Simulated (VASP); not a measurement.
**AlAg: equation of state with PBEsol**

Crystal: AlAg.

```xyz
2
Lattice="2.8986 0.0000 0.0000 -1.4493 2.5103 0.0000 0.0000 0.0000 4.4691" Properties=species:S:1:pos:R:3 pbc="T T T"
Ag    1.4493    0.8368    4.4691
Al    0.0000    0.0000    2.2346
```

The cell comes from a database or a generator and needn't be the stable form of this composition.

```
Program                : VASP 6.6.1
Task                   : equation of state
Functional             : PBEsol
Potentials or basis    : VASP PAW PBE potentials, release 64 (Ag, Al)
Cutoff                 : 520 eV
k mesh                 : 8 × 8 × 6
Occupations            : fermi-dirac, width 0.05 eV
Spin                   : no spin polarisation
Ladder                 : gaps
Further INCAR settings : ALGO = Normal; EDIFF = 1e-06
```

```yaml
Equilibrium_volume: 16.26 Å³/atom
Bulk_modulus_at_fixed_shape_and_positions: 103 GPa
Pressure_derivative_of_the_bulk_modulus: "4.6 (rough: it moves with the points fitted)"
```

Energy against volume, from the lowest point:
```
volume (Å³/atom)  energy (meV/atom)
          15.609               9.03
          15.934               2.17
          16.260               0.00
          16.585               2.03
          16.910               7.81
```

All runs of the series together: 55 s on 1 thread of Intel(R) Xeon(R) Platinum 8175M CPU @ 2.50GHz (Skylake/Cascade Lake) (shared host).

Caveat: the cell was scaled at fixed shape and fractional positions, which overstates the stiffness of a crystal with free parameters, most of all of layers and chains; the PAW data sets were made with another functional, which shifts forces and pressure a little.
